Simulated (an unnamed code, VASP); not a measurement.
**Al2O3 (Corundum): VASP beside the unnamed code**

Wanted: the spread between two codes on one cell, functional and k mesh. The cell is taken from a series of runs on this material, whose earlier steps may have relaxed, scaled, displaced or heated it; both programs get it as it stands.

Calculated with the unnamed code; plane waves, with VASP 6.6.1 beside it; PBE.

## 1. Set-up

Symmetry: C2/c, No. 15, monoclinic system. Conventional cell: a = 8.245 Å, b = 4.951 Å, c = 5.130 Å, α = 90.00°, β = 122.39°, γ = 90.00°. Al has 6 O at 1.87 to 2.02 Å nearest. Nearest to O lie 4 Al at 1.87 to 2.02 Å. Nearest to O lie 4 Al at 1.87 to 2.00 Å. Farther neighbours and most contacts between anions are not listed.

## 2. The unnamed code: single point, PBE

The unnamed code runs on its PAW soft_1 files.

A single point takes one fixed geometry, so differences don't come from the geometry; what else differs is listed under the comparison.

input.yaml

```yaml
crystal:
  lattice:
    - [2.47546, 1.3742379782, 4.3318666667]
    - [-2.47546, 1.3742379782, 4.3318666667]
    - [0.0, -2.7484759565, 4.3318666667]
  atoms:
    - { symbol: Al, position: [0.3499840259, 0.3523600766, 0.3559354122] }
    - { symbol: Al, position: [0.1476399234, 0.1500159741, 0.1440645878] }
    - { symbol: Al, position: [0.6500159741, 0.6476399234, 0.6440645878] }
    - { symbol: Al, position: [0.8523600766, 0.8499840259, 0.8559354122] }
    - { symbol: O, position: [0.5553116327, 0.9446883673, 0.25] }
    - { symbol: O, position: [0.2514016422, 0.5541601418, 0.9426761161] }
    - { symbol: O, position: [0.9458398582, 0.2485983578, 0.5573238839] }
    - { symbol: O, position: [0.4446883673, 0.0553116327, 0.75] }
    - { symbol: O, position: [0.7485983578, 0.4458398582, 0.0573238839] }
    - { symbol: O, position: [0.0541601418, 0.7514016422, 0.4426761161] }
kpoints:
  mp_grid: { grid: [6, 6, 6] }
  band_path:
    path:
      - [0.0, 0.0, 0.0]
      - [0.5, 0.5, 0.5]
      - [0.76623952, 0.23376048, 0.5]
      - [0.5, -0.23376048, 0.23376048]
      - [0.5, 0.0, 0.0]
      - [0.36688024, -0.36688024, 0.0]
      - [0.63311976, 0.0, 0.36688024]
      - [0.5, 0.0, 0.5]
    npoints: 1
hamiltonian:
  xc: pbe
  pseudopotentials: { kind: paw, paw: { folder: soft_1 } }
scf:
  occupations: { method: fermi_dirac, width: 0.02 }
  n_extra_bands: 7
output:
  eigenvalues: true
  forces: true
  stress: true
```

The run is started by

```
$ dft run input.yaml --threads 3 --pin off --max-ram 92160MiB --backend cuda --events-out ev --progress --plain --runs-dir out --devices 1 --max-vram 13GiB
```

Numbers of over 12 decimals in the logs are rounded to 6 here.

The log of the run:

```text
scf.n_extra_bands = 7 over 24 filled bands (N_el = 48.0): the run solves 31 bands
GPUs: using 1 of 1 available (devices: 1).
Engine: dft, x86_64-unknown-linux-gnu
Pseudopotentials: kind: paw
Pseudopotential: Al, paw, valence charge 3, recommended cutoff 420 eV (normal), soft_1/Al.paw
Pseudopotential: O, paw, valence charge 6, recommended cutoff 420 eV (normal), soft_1/O.paw
Functional definition: PBE
  parameter kappa = 0.804
  parameter beta = 0.066725
  exchange = pbe_x(kappa = kappa, mu = beta*pi^2/3)
  correlation = pbe_c(beta = beta)
device memory: the entry about to start is reckoned to put 3.8 GiB on a device that reports 37.7 GiB free (of which the cap on the GPU budget leaves the run 13.0 GiB)
GPU FFT provider: cuFFT
GPU libraries: cuBLAS 13.8.2, cuFFT 12.4.0, cuSOLVER 12.3.4
Crystal: 10 atoms, lattice volume = 88.419 Å³
Basis set: ecut = 420 eV, 1723 PW (Γ), exchange–correlation on 72×72×72 points (8 copies of the dense FFT grid, shifted against one another)
Bands: 31, of which v1, the nominal top of the filled ones, is band 24 counted from 1 (23 counted from 0)
Symmetry: 4 space group operations
Space group: C2/c (ITA 15), of the structure as read, at distance tolerance 4.5e-5 Å
k-points: 68 of 216
Non-local potential: Al, projectors of the file, l = 0: 2, l = 1: 2, l = 2: 1
Non-local potential: O, projectors of the file, l = 0: 2, l = 1: 2, l = 2: 1
PAW form: soft (Blöchl's): semilocal exchange-correlation on the pseudo side does not see the compensation charge
PAW one-centre angular grid: Al, 110 points (default); XC on 64 Gauss nodes
PAW one-centre angular grid: O, 110 points (default); XC on 64 Gauss nodes
Initial density: superposition of atomic densities (chi_scale 0.1, normalization cell, long waves kept (reshape's long-wave potential 0.00 eV rms))
Initial wavefunctions: pseudopotential atomic-orbital guess
GPU buffer pool allocated for 46656 grid points (all kernels)
GPU transforms: local potential and band sums: pruned to the plane-wave sphere, on 36×36×36
Functional: x = pbe(κ = 0.804, μ = 0.219515), c = pbe(β = 0.066725)
SCF iter   1: F=—  HF=-5573.078767 eV  |F-HF|=—  |Δ(HF+E_count)|=         —  Δρ=1.26e-1  dr2=1.34e1  ethr=3.10e-3  ⟨swp⟩=8.7  Hψ=10809  notcnv=0
preconditioner: auto → Resta (q_TF=auto, 2.464 Å⁻¹)  ε∞=3.5  [insulator: Δε(μ)=6.602 eV  Ē_g=17.202 eV  σ=0.020 eV  W_gap=1.00  n_scr=20 (ndim 8)  ℏωp=27.4 eV  f_vac=0.000  D(μ)=0.00/eV (n_scr^D=0)  ε∞_Penn≈3.5]
SCF iter   2: F=—  HF=-5569.653502 eV  |F-HF|=—  |Δ(HF+E_count)|=    3.43e0  Δρ=4.23e-2  dr2=7.97e-1  ethr=3.10e-3  ⟨swp⟩=3.1  Hψ=5001  notcnv=0  defer=114
SCF iter   3: F=—  HF=-5569.563451 eV  |F-HF|=—  |Δ(HF+E_count)|=   9.01e-2  Δρ=2.19e-2  dr2=2.40e-1  ethr=1.66e-3  ⟨swp⟩=2.0  Hψ=2328  notcnv=0  defer=114
SCF iter   4: F=—  HF=-5569.561144 eV  |F-HF|=—  |Δ(HF+E_count)|=   2.31e-3  Δρ=1.43e-3  dr2=1.04e-3  ethr=5.00e-4  ⟨swp⟩=3.2  Hψ=3802  notcnv=0  defer=114
SCF iter   5: F=—  HF=-5569.562611 eV  |F-HF|=—  |Δ(HF+E_count)|=   1.47e-3  Δρ=3.14e-4  dr2=8.45e-5  ethr=2.16e-6  ⟨swp⟩=2.1  Hψ=3767  notcnv=0  defer=114
SCF iter   6: F=—  HF=-5569.562821 eV  |F-HF|=—  |Δ(HF+E_count)|=   2.10e-4  Δρ=9.59e-5  dr2=7.09e-6  ethr=1.76e-7  ⟨swp⟩=2.1  Hψ=3355  notcnv=0  defer=113
SCF iter   7: F=—  HF=-5569.562830 eV  |F-HF|=—  |Δ(HF+E_count)|=   8.24e-6  Δρ=9.10e-5  dr2=5.08e-6  ethr=1.48e-8  ⟨swp⟩=2.1  Hψ=3712  notcnv=0  defer=114
SCF iter   8: F=-5569.562829 eV  HF=-5569.562829 eV  |F-HF|=2.05e-8  |Δ(HF+E_count)|=   1.14e-6  Δρ=7.88e-6  dr2=3.42e-8  ethr=2.08e-10  ⟨swp⟩=11.6  Hψ=12502  notcnv=0
SCF 1 converged in 8 iterations: F = -5569.562829 eV  dr2 = 3.42e-8
  greatest PAW one-centre occupation: 0.857 electrons in one spin orbital (limit 2), on the O atom at site 9 (counted from 0), in its partial waves of l = 0
device memory: the entry about to start is reckoned to put 1.5 GiB on a device that reports 45.4 GiB free (of which the cap on the GPU budget leaves the run 13.0 GiB)
NSCF: frozen V_eff on 8 k-points
SCF converged after 8 iterations
Free energy (F): -5569.562829 eV
Harris-Foulkes:  -5569.562829 eV  (|F-HF|=2.05e-8)
Internal energy: -5569.562829 eV  (E = F + TS)
E sigma→0 (E₀):  -5569.562829 eV
Fermi energy:    10.111574 eV
--- Per-component energies (eV) ---
  E_band       = 47.859070
  E_kinetic    = 1134.457632
  E_local      = -2000.486715  (includes V_loc(G=0)·N_el)
  E_nonlocal   = 349.652122
  E_hartree    = 760.153469
  E_xc         = -590.341421
  E_vxc        = -678.619183  (∫ρ·V_xc dr)
  E_paw        = -2856.615725  (= ΣΔE_a)
  E_vpaw       = -277.453083  (= ΣTr[D̂ρ^β])
  E_aug_tail   = 0.004743  (compensation charges beyond the density's cutoff)
  E_ewald      = -2366.386933
  E_smearing   = -0.000000  (= −TS)
  E_closure    = 0.000000  (closes the sum)
  Σ components = -5569.562829   (vs F -5569.562829, Δ=0.00e0)
--- Forces (eV/Å), atoms counted from 1 ---
  atom   1  Al     0.00590381    -0.00464066     0.00031139
  atom   2  Al     0.00590381     0.00464066    -0.00031139
  atom   3  Al    -0.00590381     0.00464066    -0.00031139
  atom   4  Al    -0.00590381    -0.00464066     0.00031139
  atom   5  O      0.00127314     0.00000000     0.00000000
  atom   6  O     -0.00113090    -0.00017313     0.00295246
  atom   7  O     -0.00113090     0.00017313    -0.00295246
  atom   8  O     -0.00127314    -0.00000000    -0.00000000
  atom   9  O      0.00113090     0.00017313    -0.00295246
  atom  10  O      0.00113090    -0.00017313     0.00295246
  max |Σ_I F_I| component: 0.00e0 eV/Å
--- Stress (GPa, compression-positive) ---
      -10.386775      -0.000000      -0.000000
       -0.000000       1.461545      -0.686972
       -0.000000      -0.686974       2.383787
  P = ⅓ Tr σ = -2.1805 GPa (-21.805 kbar)
--- Band table (eV; the first three rows and the last of 68) ---
  k-point 0: bands = [... 20 lower, 6.8570, 7.0294, 7.2340, 7.3290, 12.8893, 15.8733, 17.5250, 18.2403, ... 3 higher]
  k-point 1: bands = [... 20 lower, 6.6532, 6.8876, 7.0361, 7.2658, 13.5228, 16.3302, 17.1988, 17.8966, ... 3 higher]
  k-point 2: bands = [... 20 lower, 6.4617, 6.7224, 6.9736, 7.1074, 14.8224, 16.7715, 16.9702, 17.2885, ... 3 higher]
  k-point 67: bands = [... 20 lower, 6.6911, 6.6911, 6.9278, 6.9278, 15.3616, 15.3616, 18.0037, 18.0037, ... 3 higher]
```

It took 12 s on 1 × NVIDIA H100 80GB HBM3 (shared by up to 6 runs) with 3 threads of AMD EPYC 7R13 (Zen 3), shared host; peak memory 0.93 GiB.

The column dr2 measures how far the density is from self-consistency, as an energy; F and HF (Harris–Foulkes) agree once it is small.

## 3. VASP: single point, PBE

The same cell, functional, mesh and smearing now go to VASP, with its own data sets.

Lines of VASP's logs that name or quote its potential files are left out.

INCAR

```
SYSTEM = Al2O3
PREC = Accurate
ENCUT = 600
EDIFF = 1E-06
NELM = 120
ISMEAR = -1
SIGMA = 0.02
LREAL = .FALSE.
ALGO = Normal
GGA = PE
NBANDS = 34
LORBIT = 11
LWAVE = .FALSE.
LCHARG = .FALSE.
ISIF = 2
LASPH = .TRUE.
GGA_COMPAT = .FALSE.
EFERMI = MIDGAP
KPAR = 2
```

POSCAR

```
Al2O3
1.0
    2.4754600000      1.3742379782      4.3318666667
   -2.4754600000      1.3742379782      4.3318666667
    0.0000000000     -2.7484759565      4.3318666667
Al O
4 6
Direct
    0.3499840259      0.3523600766      0.3559354122
    0.1476399234      0.1500159741      0.1440645878
    0.6500159741      0.6476399234      0.6440645878
    0.8523600766      0.8499840259      0.8559354122
    0.5553116327      0.9446883673      0.2500000000
    0.2514016422      0.5541601418      0.9426761161
    0.9458398582      0.2485983578      0.5573238839
    0.4446883673      0.0553116327      0.7500000000
    0.7485983578      0.4458398582      0.0573238839
    0.0541601418      0.7514016422      0.4426761161
```

KPOINTS

```
Automatic mesh
0
Gamma
6 6 6
0 0 0
```

The projector-augmented-wave data sets are Al and O (PBE family, release 64).

The run is started by

```
$ mpirun -np 2 vasp_std
```

The log of the run:

```text
[banner, memory and clock lines left out]
running    2 mpi-ranks, on    1 nodes
 distrk:  each k-point on    1 cores,    2 groups
 distr:  one band on    1 cores,    1 groups

 POSCAR found type information on POSCAR AlO
 POSCAR found :  2 types and      10 ions
 LDA part: xc-table for (Slater+PW92), standard interpolation
 POSCAR, INCAR and KPOINTS ok, starting setup
 FFT: planning ... GRIDC
 FFT: planning ... GRID_SOFT
 FFT: planning ... GRID
 WAVECAR not read
 entering main loop
       N       E                     dE             d eps       ncg     rms          rms(c)
DAV:   1     0.255386992517E+03    0.25539E+03   -0.27442E+04  4624   0.150E+03
DAV:   2    -0.680839008661E+02   -0.32347E+03   -0.31162E+03  5984   0.303E+02
DAV:   3    -0.826013676424E+02   -0.14517E+02   -0.14465E+02  5938   0.664E+01
DAV:   4    -0.827218932148E+02   -0.12053E+00   -0.12045E+00  5712   0.693E+00
DAV:   5    -0.827233574963E+02   -0.14643E-02   -0.14640E-02  5872   0.767E-01    0.173E+01
DAV:   6    -0.746804967278E+02    0.80429E+01   -0.29993E+01  5594   0.292E+01    0.590E+00
DAV:   7    -0.747198302405E+02   -0.39334E-01   -0.80318E-01  5564   0.455E+00    0.326E+00
DAV:   8    -0.747340036559E+02   -0.14173E-01   -0.91318E-02  5634   0.236E+00    0.672E-01
DAV:   9    -0.747379211005E+02   -0.39174E-02   -0.20211E-02  5918   0.784E-01    0.310E-01
DAV:  10    -0.747386339028E+02   -0.71280E-03   -0.93218E-04  5312   0.185E-01    0.835E-02
DAV:  11    -0.747385988149E+02    0.35088E-04   -0.44576E-04  5734   0.125E-01    0.273E-02
DAV:  12    -0.747386014478E+02   -0.26329E-05   -0.21791E-05  5672   0.297E-02    0.812E-03
DAV:  13    -0.747386021137E+02   -0.66590E-06   -0.32923E-06  5054   0.129E-02
   1 F= -.74738602E+02 E0= -.74738602E+02  d E =0.000000E+00
```

Parts of OUTCAR (step 3):

```text
ion  position               nearest neighbor table
   1  0.350  0.352  0.356-   8 1.87   9 1.87  10 1.91   7 1.97   6 2.00   5 2.02   2 2.67   3 2.82
                             3 2.85   3 2.87   2 3.19   2 3.29   2 3.29
   2  0.148  0.150  0.144-   8 1.87  10 1.87   9 1.91   6 1.97   7 2.00   5 2.02   1 2.67   4 2.82
                             4 2.85   4 2.87   1 3.19   1 3.29   1 3.29
   3  0.650  0.648  0.644-   5 1.87   6 1.87   7 1.91  10 1.97   9 2.00   8 2.02   4 2.67   1 2.82
                             1 2.85   1 2.87   4 3.19   4 3.29   4 3.29
   4  0.852  0.850  0.856-   5 1.87   7 1.87   6 1.91   9 1.97  10 2.00   8 2.02   3 2.67   2 2.82
                             2 2.85   2 2.87   3 3.19   3 3.29   3 3.29
   5  0.555  0.945  0.250-   3 1.87   4 1.87   1 2.02   2 2.02
   6  0.251  0.554  0.943-   3 1.87   4 1.91   2 1.97   1 2.00
   7  0.946  0.249  0.557-   4 1.87   3 1.91   1 1.97   2 2.00
   8  0.445  0.055  0.750-   1 1.87   2 1.87   3 2.02   4 2.02
   9  0.749  0.446  0.057-   1 1.87   2 1.91   4 1.97   3 2.00
  10  0.054  0.751  0.443-   2 1.87   1 1.91   3 1.97   4 2.00

  LATTYP: Found a base centered monoclinic cell.
 ALAT       =     8.2454278694
 B/A-ratio  =     0.6004442800
 C/A-ratio  =     0.6221900387
 COS(beta)  =    -0.5357419962

 Subroutine GETGRP returns: Found  4 space group operations
 (whereof  2 operations were pure point group operations)

The static configuration has the point symmetry S_2 .
 The point group associated with its full space group is C_2h.

 Found     68 irreducible k-points:

   k-points           NKPTS =     68   k-points in BZ     NKDIM =     68   number of bands    NBANDS=     34

   dimension x,y,z NGX =    42 NGY =   42 NGZ =   42
   dimension x,y,z NGXF=    84 NGYF=   84 NGZF=   84

   ENCUT  =  600.0 eV  44.10 Ry    6.64 a.u.  10.34 10.34 10.25*2*pi/ulx,y,z

   NELECT =      48.0000    total number of electrons

 k-points in reciprocal lattice and weights: Automatic mesh
   0.00000000  0.00000000  0.00000000       0.005
   0.16666667  0.00000000  0.00000000       0.019
   0.33333333  0.00000000  0.00000000       0.019
   0.50000000 -0.00000000 -0.00000000       0.009
   0.16666667  0.16666667  0.00000000       0.009
   0.33333333  0.16666667 -0.00000000       0.019
   0.50000000  0.16666667 -0.00000000       0.019
  -0.33333333  0.16666667  0.00000000       0.019
  -0.16666667  0.16666667  0.00000000       0.009
[...]
-0.33333333  0.33333333  0.50000000       0.009
   0.50000000  0.50000000  0.50000000       0.005

 average (electrostatic) potential at core
       1 -72.0486       2 -72.0486       3 -72.0486       4 -72.0486       5 -67.3888
       6 -67.4741       7 -67.4741       8 -67.3888       9 -67.4741      10 -67.4741

 E-fermi :   8.5964

 k-point     1 :       0.0000    0.0000    0.0000
  band No.  band energies     occupation
    ...
     20       5.1414      2.00000
     21       5.3492      2.00000
     22       5.5190      2.00000
     23       5.7237      2.00000
     24       5.8191      2.00000
     25      11.3737      0.00000
     26      14.3355      0.00000
     27      15.9858      0.00000
     28      16.7212      0.00000
     29      17.0945      0.00000
    ...

 k-point     2 :       0.1667    0.0000    0.0000
  band No.  band energies     occupation
    ...
     20       4.8048      2.00000
     21       5.0790      2.00000
     22       5.4133      2.00000
     23       5.6598      2.00000
     24       5.7484      2.00000
     25      12.0171      0.00000
     26      14.8312      0.00000
     27      15.6285      0.00000
     28      16.3253      0.00000
     29      16.7876      0.00000
    ...

 k-point     3 :       0.3333    0.0000    0.0000
  band No.  band energies     occupation
    ...
     20       4.5184      2.00000
     21       4.9090      2.00000
     22       5.2382      2.00000
     23       5.5312      2.00000
     24       5.6149      2.00000
     25      13.3514      0.00000
     26      15.1009      0.00000
     27      15.3637      0.00000
     28      15.7185      0.00000
     29      16.2569      0.00000
    ...

  Total       -5.9585232      0.6286194      1.1096014      0.0000000     -0.3813828      0.0000000
  in kB     -107.9704786     11.3907977     20.1063566      0.0000000     -6.9107861      0.0000000
  external PRESSURE =     -25.4911081 kB  Pullay stress =       0.0000000 kB

  energy-cutoff  :      600.00
  volume of cell :       88.42
      direct lattice vectors                 reciprocal lattice vectors
     2.475460000  1.374237978  4.331866667     0.201982662  0.121279334  0.076949121
    -2.475460000  1.374237978  4.331866667    -0.201982662  0.121279334  0.076949121
     0.000000000 -2.748475957  4.331866667     0.000000000 -0.242558668  0.076949121

 POSITION                                       TOTAL-FORCE (eV/Angst)
 -----------------------------------------------------------------------------------
     -0.00588     -0.01309      4.58433         0.005329     -0.004133      0.007618
     -0.00588      0.01309      1.91347         0.005329      0.004133     -0.007618
      0.00588      0.01309      8.41127        -0.005329      0.004133     -0.007618
      0.00588     -0.01309     11.08213        -0.005329     -0.004133      0.007618
     -0.96389      1.37424      7.58077         0.000039     -0.000000      0.000000
     -0.74947     -1.48389      7.57313        -0.004692      0.001363      0.002017
      1.72599      0.10965      7.58840        -0.004692     -0.001363     -0.002017
      0.96389     -1.37424      5.41483        -0.000039     -0.000000      0.000000
      0.74947      1.48389      5.42247         0.004692     -0.001363     -0.002017
     -1.72599     -0.10965      5.40720         0.004692      0.001363      0.002017
 -----------------------------------------------------------------------------------
    total drift:                                0.000000     -0.000000      0.000000

  FREE ENERGIE OF THE ION-ELECTRON SYSTEM (eV)
  ---------------------------------------------------
  free  energy   TOTEN  =       -74.7386021137 eV

  energy  without entropy=      -74.7386021137  energy(sigma->0) =      -74.73860211

 total charge
# of ion       s       p       d       tot
------------------------------------------
    1        0.305   0.380   0.000   0.686
    2        0.305   0.380   0.000   0.686
    3        0.305   0.380   0.000   0.686
    4        0.305   0.380   0.000   0.686
    5        1.543   3.620   0.000   5.163
    6        1.543   3.619   0.000   5.162
    7        1.543   3.619   0.000   5.162
    8        1.543   3.620   0.000   5.163
    9        1.543   3.619   0.000   5.162
   10        1.543   3.619   0.000   5.162
--------------------------------------------------
tot         10.480  23.237   0.000  33.717

[... 3 further parts left out ...]
```

The run ends at a pressure of -2.55 GPa, with forces up to 0.010 eV/Å.

## 4. Comparison

Known differences besides the potentials themselves: the cutoff is 420 eV in the unnamed code and 600 eV in VASP. Total energies have different zeros and are not compared.

Compared:

```csv
quantity,unnamed code,VASP,difference
pressure (GPa),-2.18,-2.55,+0.37
gap on the k mesh (eV),5.560,5.555,+0.006
```

The largest component of a force difference here is 7 meV/Å. A gap on the mesh is an upper bound, since the band edges may lie between its points.

## 5. Outcome

| Item | Value |
| --- | --- |
| difference in gap on the k mesh (single point, PBE) | 0.0057 eV |

In words: The difference in gap on the k mesh is 0.0057 eV (single point, PBE), within the 0.08 eV picked in this series as the mark of a large difference. 2 further pairs of this series are not shown here. Such differences can come from data sets, numerical settings and the points named under the comparisons, not from the functional's error against experiment.

[Lines on the potential files, build, host, timing and source positions are cut from VASP's logs without a mark.]

[Logs are printed without paths, hosts, clocks, repeated set-up lines and the standing remarks that a program may print on its own settings, such as how far it seeks lower states.]

[Hosts, paths, dates, database ids (printed as entryN), source tags and the programs' standing remarks are cut or masked in the printed files.]

[VASP runs that did not converge can be left out without a line of their own.]
